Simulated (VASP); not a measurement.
## Si2Hg: single point with PBEsol

Crystal: Si2Hg.

```xyz
3
Lattice="2.1196 -3.7878 0.0000 2.1196 3.7878 0.0000 0.0000 0.0000 2.5818" Properties=species:S:1:pos:R:3 pbc="T T T"
Hg    2.1196    0.0000    0.0000
Si    2.1196   -2.4284    1.2909
Si    2.1196    2.4284    1.2909
```

The cell comes from a database or a generator and needn't be the stable form of this composition.

The cell isn't the ideal one: Mg replaced by Hg, lengths x 0.985, strained and moved within the space group.

```
Program                : VASP 6.6.1
Task                   : single point
Functional             : PBEsol
Potentials or basis    : VASP PAW PBE potentials, release 64 (Hg, Si)
Cutoff                 : 520 eV
k mesh                 : 12 × 12 × 16
Occupations            : gaussian, width 0.1 eV
Spin                   : no spin polarisation
Dipole correction      : no
Further INCAR settings : ALGO = Fast; EDIFF = 1e-07; NBANDS = 17
```

```json
{
 "Pressure": "45.0 GPa",
 "Largest force": "0.912 eV/Å",
 "Band gap on the k mesh": "none (metal or under the smearing width)"
}
```

Forces on the atoms (eV/Å):
```
Hg   0.000  0.000  0.000
Si   0.000 -0.912  0.000
Si   0.000  0.912  0.000
```

Stress tensor (GPa, compression positive):
```
45.48  0.00  0.00
 0.00 43.08  0.00
 0.00  0.00 46.34
```

Levels at points of the mesh, in eV from the Fermi level:
```tsv
k point	band 8	band 9	band 10	band 11	band 12	band 13
(0.00, 0.00, 0.00)	-3.57	-2.71	-2.29	-1.91	-0.53	5.91
(0.50, 0.00, 0.00)	-6.43	-4.23	3.43	3.61	4.02	5.93
(0.50, 0.50, 0.00)	-6.48	-3.87	2.88	4.29	4.81	6.00
(0.00, 0.00, 0.50)	-1.87	-0.77	-0.75	1.34	3.70	3.78
(0.50, 0.00, 0.50)	-4.63	-3.00	-0.88	-0.38	0.77	1.16
(0.50, 0.50, 0.50)	-5.08	-2.52	-1.13	-0.73	0.88	0.97
```

Wall time 2.5 min on 1 thread of Intel(R) Xeon(R) Platinum 8559C (Emerald Rapids), with other jobs on the host, peak memory 0.36 GiB.

Caveat: so large a pressure means that the cell lies far from this level's equilibrium, or that cutoff or potentials fall short; the potentials were made for another functional, which shifts forces and pressure. The run has no spin-orbit coupling, so splittings on Hg are missing.
